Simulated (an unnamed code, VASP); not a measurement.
# Cross-check of H3C4 (liquid 1,3,5-triphenylbenzene at 473 K) between VASP and the unnamed code

One calculation is typed for both programs; each brings its own data sets. How far apart do they land? The cell is taken from a series of runs on this material, whose earlier steps may have relaxed, scaled, displaced or heated it; both programs get it as it stands.

Program: the unnamed code. Level of theory: plane waves, with VASP 6.6.1 beside it; r2SCAN with D4. Results are calculated unless marked as measured.

### Step 1. Set-up

The cell holds 126 atoms: 72 C and 54 H. Its edges and angles: a = 11.401 Å, b = 11.401 Å, c = 11.401 Å, α = 90.0°, β = 90.0°, γ = 90.0°. As first built, before any earlier steps moved the atoms or strained the cell (in the runner's words): 3 1,3,5-triphenylbenzene placed at random, at 1.03 g/cm^3; overlaps pushed apart, then 10 ps at 573 K with MMFF94 bonds, angles, torsions, charges and radii (Halgren, J. Comput. Chem. 17, 490 (1996)) in harmonic and 12-6 forms. Snapshot after 20 ps at 473 K and fixed volume.

### Step 2. VASP: single point, r2SCAN with D4

With cell and atoms fixed, the geometry can't cause a difference; cores, projectors, grids and the points listed under the comparison can.

Lines of VASP's logs that name or quote its potential files are left out.

The input, INCAR:

```
SYSTEM = H3C4
PREC = Accurate
ENCUT = 660
EDIFF = 1E-06
NELM = 120
ISMEAR = 0
SIGMA = 0.01
LREAL = Auto
ALGO = Normal
METAGGA = R2SCAN
IVDW = 13
VDW_S6 = 1
VDW_S8 = 0.6018749
VDW_A1 = 0.51559235
VDW_A2 = 5.77342911
LASPH = .TRUE.
NBANDS = 272
LORBIT = 11
LWAVE = .FALSE.
LCHARG = .FALSE.
ISIF = 2
GGA_COMPAT = .FALSE.
EFERMI = MIDGAP
LMIXTAU = .TRUE.
NCORE = 4
```

The input, POSCAR:

```
H3C4
1.0
   11.4010400000      0.0000000000      0.0000000000
    0.0000000000     11.4010400000      0.0000000000
    0.0000000000      0.0000000000     11.4010400000
C H
72 54
Direct
    0.7569000000      0.8899200000      0.9316200000
    0.6617800000      0.8893100000      0.0075400000
    0.5981900000      0.7867200000      0.0249700000
    0.6303100000      0.6849700000      0.9660300000
    0.7265700000      0.6850600000      0.8912700000
    0.7910500000      0.7877000000      0.8728100000
    0.8935800000      0.7894200000      0.7938400000
    0.9763600000      0.6993900000      0.7971000000
    0.0762000000      0.7025100000      0.7260800000
    0.1677500000      0.6113000000      0.7355800000
    0.2368100000      0.5804700000      0.6387900000
    0.3251300000      0.4972900000      0.6487800000
    0.3462000000      0.4425100000      0.7557700000
    0.2779500000      0.4715800000      0.8526300000
    0.1896900000      0.5549300000      0.8425500000
    0.0903800000      0.7968200000      0.6491300000
    0.0073600000      0.8866200000      0.6418100000
    0.0227400000      0.9847400000      0.5586800000
    0.9785400000      0.0966200000      0.5838300000
    0.9910100000      0.1883300000      0.5046300000
    0.0488100000      0.1706600000      0.3986600000
    0.0943900000      0.0604100000      0.3732400000
    0.0810700000      0.9683800000      0.4518400000
    0.9096100000      0.8820900000      0.7155400000
    0.0316400000      0.2598900000      0.0502700000
    0.9686900000      0.3583000000      0.0847000000
    0.8594700000      0.3461000000      0.1375600000
    0.8138000000      0.2344700000      0.1555000000
    0.8766800000      0.1360300000      0.1213100000
    0.9869200000      0.1468200000      0.0680100000
[... 90 atom lines left out ...]
    0.7983300000      0.7487600000      0.4560500000
    0.8185100000      0.9609300000      0.4229800000
    0.6561600000      0.0732600000      0.3314300000
    0.4716100000      0.9717800000      0.2779700000
    0.4505600000      0.7592700000      0.3127100000
    0.6919400000      0.6057800000      0.5701800000
```

The input, KPOINTS:

```
Automatic mesh
0
Gamma
1 1 1
0 0 0
```

Potentials, in the order of the species: C and H (PBE family, release 64).

On the command line:

```
mpirun -np 16 vasp_gam
```

Numbers of over 12 decimals in the logs are rounded to 6 here.

The log of the run:

```text
[banner, memory and clock lines left out]
running   16 mpi-ranks, on    1 nodes
[...]
|                                                                             |
|               ----> ADVICE to this user running VASP <----                  |
|                                                                             |
|     You enforced a specific xc type in the INCAR file but a different       |
|     [... a line on the potential file left out ...]
|     I HOPE YOU KNOW WHAT YOU ARE DOING!                                     |
|                                                                             |

 LDA part: xc-table for (None), standard interpolation
 POSCAR, INCAR and KPOINTS ok, starting setup
[...]
entering main loop
       N       E                     dE             d eps       ncg     rms          rms(c)
DAV:   1     0.250295842580E+04    0.25030E+04   -0.19692E+05   544   0.141E+03
DAV:   2    -0.715910290110E+03   -0.32189E+04   -0.30065E+04   688   0.291E+02
DAV:   3    -0.103904877582E+04   -0.32314E+03   -0.31974E+03   680   0.915E+01
DAV:   4    -0.104726225834E+04   -0.82135E+01   -0.81882E+01   672   0.167E+01
[...]
DAV:  26    -0.901648904645E+03   -0.19539E-04   -0.57883E-06   568   0.717E-03    0.231E-03
DAV:  27    -0.901648919687E+03   -0.15042E-04   -0.63134E-06   560   0.702E-03    0.215E-03
DAV:  28    -0.901648920551E+03   -0.86435E-06   -0.10099E-06   408   0.301E-03
   1 F= -.90530072E+03 E0= -.90530072E+03  d E =0.000000E+00
```

Parts of OUTCAR (step 2):

```text
  FREE ENERGIE OF THE ION-ELECTRON SYSTEM (eV)
  ---------------------------------------------------
  free  energy   TOTEN  =      -905.3007191602 eV

  energy  without entropy=     -905.3007191602  energy(sigma->0) =     -905.30071916
```

The run ends at a pressure of -0.44 GPa, with forces up to 0.055 eV/Å.

### Step 3. The unnamed code: single point, r2SCAN with D4

The unnamed code runs on its default PAW (the set named soft_2) files.

The same cell, functional and mesh now go to the unnamed code, which takes its cutoff from its data sets.

The input, input.yaml:

```yaml
crystal:
  lattice:
    - [11.40104, 0.0, 0.0]
    - [0.0, 11.40104, 0.0]
    - [0.0, 0.0, 11.40104]
  atoms:
    - { symbol: C, position: [0.7569, 0.88992, 0.93162] }
    - { symbol: C, position: [0.66178, 0.88931, 0.00754] }
    - { symbol: C, position: [0.59819, 0.78672, 0.02497] }
    - { symbol: C, position: [0.63031, 0.68497, 0.96603] }
    - { symbol: C, position: [0.72657, 0.68506, 0.89127] }
    - { symbol: C, position: [0.79105, 0.7877, 0.87281] }
    - { symbol: C, position: [0.89358, 0.78942, 0.79384] }
    - { symbol: C, position: [0.97636, 0.69939, 0.7971] }
    - { symbol: C, position: [0.0762, 0.70251, 0.72608] }
    - { symbol: C, position: [0.16775, 0.6113, 0.73558] }
    - { symbol: C, position: [0.23681, 0.58047, 0.63879] }
    - { symbol: C, position: [0.32513, 0.49729, 0.64878] }
    - { symbol: C, position: [0.3462, 0.44251, 0.75577] }
    - { symbol: C, position: [0.27795, 0.47158, 0.85263] }
    - { symbol: C, position: [0.18969, 0.55493, 0.84255] }
    - { symbol: C, position: [0.09038, 0.79682, 0.64913] }
    - { symbol: C, position: [0.00736, 0.88662, 0.64181] }
    - { symbol: C, position: [0.02274, 0.98474, 0.55868] }
    - { symbol: C, position: [0.97854, 0.09662, 0.58383] }
    - { symbol: C, position: [0.99101, 0.18833, 0.50463] }
    - { symbol: C, position: [0.04881, 0.17066, 0.39866] }
    - { symbol: C, position: [0.09439, 0.06041, 0.37324] }
    - { symbol: C, position: [0.08107, 0.96838, 0.45184] }
    - { symbol: C, position: [0.90961, 0.88209, 0.71554] }
    - { symbol: H, position: [0.80752, 0.96945, 0.91926] }
    - { symbol: H, position: [0.63705, 0.96885, 0.05331] }
    - { symbol: H, position: [0.52372, 0.78674, 0.08392] }
    - { symbol: H, position: [0.57933, 0.6055, 0.97691] }
    - { symbol: H, position: [0.75057, 0.60553, 0.84505] }
    - { symbol: H, position: [0.96375, 0.62746, 0.85793] }
[... 90 atom lines left out ...]
    - { symbol: H, position: [0.79833, 0.74876, 0.45605] }
    - { symbol: H, position: [0.81851, 0.96093, 0.42298] }
    - { symbol: H, position: [0.65616, 0.07326, 0.33143] }
    - { symbol: H, position: [0.47161, 0.97178, 0.27797] }
    - { symbol: H, position: [0.45056, 0.75927, 0.31271] }
    - { symbol: H, position: [0.69194, 0.60578, 0.57018] }
kpoints:
  mp_grid: { grid: [1, 1, 1] }
hamiltonian:
  xc: r2scan
  dispersion: d4
scf:
  occupations: { method: fixed }
output:
  forces: true
  stress: true
  populations: true
  dos:
    method: { smearing: { sigma: 0.08 } }
    de: 0.1
    projected: { site_lists: { C: [C], H: [H] } }
  eigenvalues: true
  write_density: true
  write_potential: true
  volumetric_format: npy
  elf: true
```

On the command line:

```
dft run input.yaml --threads 4 --pin off --max-ram 8192MiB --backend cpu --events-out ev --progress --plain --runs-dir out
```

The log of the run:

```text
Engine: dft, x86_64-unknown-linux-gnu
Pseudopotentials: kind: paw
Pseudopotential: C, paw, valence charge 4, recommended cutoff 500 eV (meta_gga), C.paw
Pseudopotential: H, paw, valence charge 1, recommended cutoff 500 eV (meta_gga), H.paw
Functional definition: r2SCAN
  parameter k0 = 0.174
  parameter k1 = 0.065
  parameter a1 = 4.9479
  exchange = r2scan_x(k0 = k0, k1 = k1, a1 = a1)
  correlation = r2scan_c
Crystal: 126 atoms, lattice volume = 1481.950 Å³
Basis set: ecut = 500 eV, 37561 PW (Γ), exchange–correlation on 360×360×360 points (64 copies of the dense FFT grid, shifted against one another)
Bands: 297, of which v1, the nominal top of the filled ones, is band 171 counted from 1 (170 counted from 0)
Symmetry: 1 space group operations
Space group: P1 (ITA 1), of the structure as read, at distance tolerance 1.1e-4 Å
k-points: 1
Non-local potential: C, projectors of the file, l = 0: 2, l = 1: 2, l = 2: 1
Non-local potential: H, projectors of the file, l = 0: 2, l = 1: 1
PAW form: soft (Blöchl's): semilocal exchange-correlation on the pseudo side does not see the compensation charge
PAW frozen core: C, regenerated for the run's functional (the file was generated under x = pbe(κ = 0.804, μ = 0.219515), c = pbe(β = 0.066725))
PAW one-centre angular grid: C, 302 points (default); XC on 239 of its mesh's 2573 points in the sphere
PAW one-centre angular grid: H, 302 points (default); XC on 160 Gauss nodes
Initial density: superposition of atomic densities (neutral atoms: chi_scale 0, normalization atom), corrected by the library's trained network
Initial wavefunctions: pseudopotential atomic-orbital guess
Functional: x = r2scan, c = r2scan; τ floored in thin density (d = 2e-4 eV/Å³)
SCF iter   1: F=—  HF=-18984.463590 eV  |F-HF|=—  |Δ(HF+E_count)|=         —  Δρ=5.67e-3  dr2=2.52e-1  dr2_τ=1.49e1  ethr=1.77e-3  ⟨swp⟩=5.0  Hψ=1036  notcnv=0  defer=122
preconditioner: auto → Resta (q_TF=auto, 2.137 Å⁻¹)  ε∞=2.3  [insulator: Δε(μ)=3.581 eV  Ē_g=15.562 eV  n_scr=250 (ndim 8)  ℏωp=17.8 eV  f_vac=0.249  ε∞_Penn≈2.3]
SCF iter   2: F=—  HF=-18983.990156 eV  |F-HF|=—  |Δ(HF+E_count)|=   4.73e-1  Δρ=3.60e-3  dr2=8.84e-2  dr2_τ=4.82e-3  ethr=7.38e-5  ⟨swp⟩=2.0  Hψ=518  notcnv=0  defer=121
SCF iter   3: F=—  HF=-18983.997178 eV  |F-HF|=—  |Δ(HF+E_count)|=   7.02e-3  Δρ=1.04e-3  dr2=2.10e-2  dr2_τ=3.64e-3  ethr=2.58e-5  ⟨swp⟩=3.0  Hψ=352  notcnv=0  defer=124
SCF iter   4: F=—  HF=-18983.994284 eV  |F-HF|=—  |Δ(HF+E_count)|=   2.89e-3  Δρ=3.32e-4  dr2=1.35e-3  dr2_τ=8.51e-5  ethr=6.14e-6  ⟨swp⟩=2.0  Hψ=350  notcnv=0  defer=124
SCF iter   5: F=—  HF=-18983.994983 eV  |F-HF|=—  |Δ(HF+E_count)|=   6.99e-4  Δρ=1.14e-4  dr2=3.36e-4  dr2_τ=2.25e-5  ethr=3.94e-7  ⟨swp⟩=2.0  Hψ=345  notcnv=0  defer=124
SCF iter   6: F=—  HF=-18983.995189 eV  |F-HF|=—  |Δ(HF+E_count)|=   2.06e-4  Δρ=5.32e-5  dr2=6.90e-5  dr2_τ=5.80e-6  ethr=9.81e-8  ⟨swp⟩=2.0  Hψ=316  notcnv=0  defer=120
SCF iter   7: F=—  HF=-18983.997318 eV  |F-HF|=—  |Δ(HF+E_count)|=   2.13e-3  Δρ=1.65e-5  dr2=5.33e-6  dr2_τ=3.78e-7  ethr=2.02e-8  ⟨swp⟩=2.0  Hψ=394  notcnv=0  defer=120
SCF iter   8: F=—  HF=-18983.997327 eV  |F-HF|=—  |Δ(HF+E_count)|=   8.54e-6  Δρ=5.02e-6  dr2=4.25e-7  dr2_τ=3.91e-8  ethr=1.56e-9  ⟨swp⟩=2.0  Hψ=348  notcnv=0  defer=120
SCF iter   9: F=-18983.997327 eV  HF=-18983.997327 eV  |F-HF|=4.83e-8  |Δ(HF+E_count)|=   5.80e-7  Δρ=1.56e-6  dr2=5.85e-8  dr2_τ=4.89e-9  ethr=2.92e-11  ⟨swp⟩=24.0  Hψ=3341  notcnv=0
SCF 1 converged in 9 iterations: F = -18983.997327 eV  dr2 = 5.85e-8
  greatest PAW one-centre occupation: 0.691 electrons in one spin orbital (limit 2), on the C atom at site 49 (counted from 0), in its partial waves of l = 0
[...]
atom  76  H     -0.00133146    -0.00038027    -0.00183405
  atom  77  H     -0.00106016    -0.00128085     0.00301102
  atom  78  H     -0.00205721    -0.00095944    -0.00017773
  atom  79  H     -0.00426619     0.00321174     0.00109333
  atom  80  H     -0.00391583     0.00135402     0.00266250
  atom  81  H     -0.00394686    -0.00030795    -0.00113469
  atom  82  H     -0.00283053    -0.00319403     0.00382588
  atom  83  H     -0.00514976    -0.00045928     0.00112783
  atom  84  H      0.00127620    -0.00109971     0.00114847
  atom  85  C     -0.00416306    -0.00485016    -0.00699376
  atom  86  C      0.00829015    -0.00236990     0.00772209
  atom  87  C      0.00735006     0.00279027    -0.00032400
  atom  88  C     -0.00565338    -0.00170676    -0.00184196
  atom  89  C     -0.00619624    -0.00370604     0.00752389
  atom  90  C      0.01313623     0.00376557    -0.00036374
  atom  91  C     -0.00403153    -0.00243504    -0.00206670
  atom  92  C     -0.00129972     0.00876800    -0.00612145
  atom  93  C     -0.00681447    -0.01611619    -0.00437941
  atom  94  C      0.00733403     0.01920688    -0.00717200
  atom  95  C      0.00322537    -0.01072436    -0.00595420
  atom  96  C      0.00869275     0.00782890    -0.01105197
  atom  97  C     -0.00992905    -0.00748773     0.01698148
  atom  98  C      0.00192142     0.00796149     0.00259905
  atom  99  C     -0.00746673    -0.00774793     0.00154906
[...]
atom 119  H     -0.00100362    -0.00628073     0.00324545
  atom 120  H      0.00207822     0.00386794     0.00172199
  atom 121  H     -0.01368876     0.00843908    -0.00559084
  atom 122  H     -0.01178393     0.00098204    -0.00504498
  atom 123  H      0.00197142    -0.00139509    -0.00140782
  atom 124  H      0.01908043    -0.01063837     0.00488274
  atom 125  H      0.01156479     0.00420851     0.00205399
  atom 126  H      0.00055385    -0.00191283    -0.00213261
  max |Σ_I F_I| component: 1.66e-4 eV/Å
--- Stress (GPa, compression-positive) ---
       -0.547288      -0.062750       0.002551
       -0.062750      -0.521207      -0.007875
        0.002551      -0.007875      -0.457474
  P = ⅓ Tr σ = -0.5087 GPa (-5.087 kbar)
--- Band table (eV) ---
  k-point 0: bands = [... 167 lower, -0.6834, -0.6180, -0.4946, -0.4752, 3.0763, 3.1208, 3.1630, 3.1951, ... 122 higher]
--- Löwdin populations: 126 sites ---
  site symbol       q [e]
     0      C      4.1314
     1      C      4.1205
     2      C      4.1268
     3      C      4.1264
     4      C      4.1348
     5      C      3.9552
     6      C      3.9484
     7      C      4.1428
     8      C      3.9499
     9      C      3.9564
    10      C      4.1267
    11      C      4.1152
    12      C      4.1236
    13      C      4.1262
    14      C      4.1382
    15      C      4.1365
    16      C      3.9516
    17      C      3.9631
    18      C      4.1365
    19      C      4.1212
    20      C      4.1258
    21      C      4.1233
    22      C      4.1373
    23      C      4.1430
[...]
118      H      0.8113
   119      H      0.8144
   120      H      0.8031
   121      H      0.7935
   122      H      0.8090
   123      H      0.8007
   124      H      0.8054
   125      H      0.8043
  spilling = 0.012574 (of n_electrons = 342.000000)
```

Wall time 18 s (4 threads of AMD EPYC 9R45 (Zen 5), shared host); peak memory 3.9 GiB.

In the SCF lines HF is the Harris–Foulkes energy and dr2 the Hartree energy of the density residual, in eV; the loop may stop once dr2 is under the threshold and the program's other checks hold. Hψ counts applications of the Hamiltonian.

### Step 4. Side by side

Known differences besides the potentials themselves: VASP keeps PBE cores, the unnamed code makes them for the functional; fixed occupations in the unnamed code, narrow Gaussian smearing in VASP; the cutoff is 500 eV in the unnamed code and 660 eV in VASP (PREC = Accurate, projectors in real space). Total energies have different zeros and are not compared.

Compared:

| quantity | unnamed code | VASP | difference |
| --- | --- | --- | --- |
| pressure (GPa) | -0.51 | -0.44 | -0.07 |
| gap on the k mesh (eV) | 3.551 | 3.553 | -0.002 |

Forces on 9 of the 126 atoms, those with the largest forces and the largest differences (eV/Å; atoms numbered as in POSCAR):

| atom | unnamed code x, y, z | VASP x, y, z |
| --- | --- | --- |
| H74 | -0.004, 0.005, 0.004 | -0.016, 0.044, 0.027 |
| H77 | -0.002, -0.006, -0.002 | 0.011, -0.047, -0.025 |
| H96 | -0.004, -0.001, 0.003 | -0.034, -0.002, 0.043 |
| H97 | -0.001, 0.003, 0.001 | -0.041, 0.029, -0.009 |
| H102 | -0.002, -0.001, 0.000 | 0.024, -0.042, -0.012 |
| H107 | -0.005, 0.000, 0.001 | -0.044, 0.029, -0.001 |
| H108 | 0.001, -0.001, 0.001 | 0.006, 0.041, -0.025 |
| H113 | -0.002, 0.003, -0.001 | -0.043, -0.015, -0.023 |
| H114 | 0.005, -0.002, 0.007 | 0.001, -0.051, 0.012 |

The forces differ by 20 meV/Å r.m.s., where the r.m.s. force is 0.006 eV/Å in the unnamed code and 0.020 eV/Å in VASP: the atoms lie near their places of rest in the unnamed code, so a percentage would say little (all taken over all components). A gap on the mesh is an upper bound, since the band edges may lie between its points.

### Step 5. Outcome

| Property | Result |
| --- | --- |
| r.m.s. force difference (single point, r2SCAN with D4) | 20 meV/Å |

In words: The r.m.s. force difference is 20 meV/Å (single point, r2SCAN with D4), beyond the 12 meV/Å picked in this series as the mark of a large difference. What causes the difference of the single point, r2SCAN with D4 pair stays open here. Such differences can come from data sets, numerical settings and the points named under the comparisons, not from the functional's error against experiment.

[Lines on the potential files, build, host, timing and source positions are cut from VASP's logs without a mark.]

[Logs are printed without paths, hosts, clocks, repeated set-up lines and the standing remarks that a program may print on its own settings, such as how far it seeks lower states.]

[Hosts, paths, dates, database ids (printed as entryN), source tags and the programs' standing remarks are cut or masked in the printed files.]

[VASP runs that did not converge can be left out without a line of their own.]

[The MMFF94 radii named for the starting cell were scaled by 0.96; in molecules described by MMFF94, hydrogen bound to N, O or S took a small fixed 12-6 site in their place.]
